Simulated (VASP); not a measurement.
Ca3Pb, 4 atoms in the cell. The structure is cubic, space group Pm-3m (No. 221). The conventional cell has a = 5.050 Å, b = 5.050 Å, c = 5.050 Å, α = 90.00°, β = 90.00°, γ = 90.00°. Around Ca (site symmetry 4/mmm) lie 8 Ca at 3.57 Å and 4 Pb at 3.57 Å. Around Pb (site symmetry m-3m) lie 12 Ca at 3.57 Å. The cell comes from a database or a generator and needn't be the stable form of this composition.

* Program: VASP 6.6.1
* Task: single point
* Functional: PBEsol
* Potentials or basis: VASP PAW PBE potentials, release 64 (Ca_sv, Pb_d)
* Cutoff: 520 eV
* k mesh: 5 × 5 × 5
* Occupations: fermi-dirac, width 0.1 eV
* Spin: no spin polarisation
* Dipole correction: no
* Further INCAR settings: ALGO = Normal; EDIFF = 1e-06; NBANDS = 30

Potentials or basis: VASP PAW PBE potentials, release 64 (Ca_sv, Pb_d).

Run with:

```sh
$ cat potpaw_PBE.64/Ca_sv/POTCAR potpaw_PBE.64/Pb_d/POTCAR > POTCAR
$ mpirun -np 1 vasp_std > vasp.out
```

Hardware: 1 thread of Intel(R) Xeon(R) 6975P-C (Granite Rapids), with other jobs on the host.

Task: Estimate the wall time of this run.

Result: It took 36 s on 1 thread of Intel(R) Xeon(R) 6975P-C (Granite Rapids) (shared host), peak memory 0.24 GiB. Counts: scf iterations 13, k points 10.
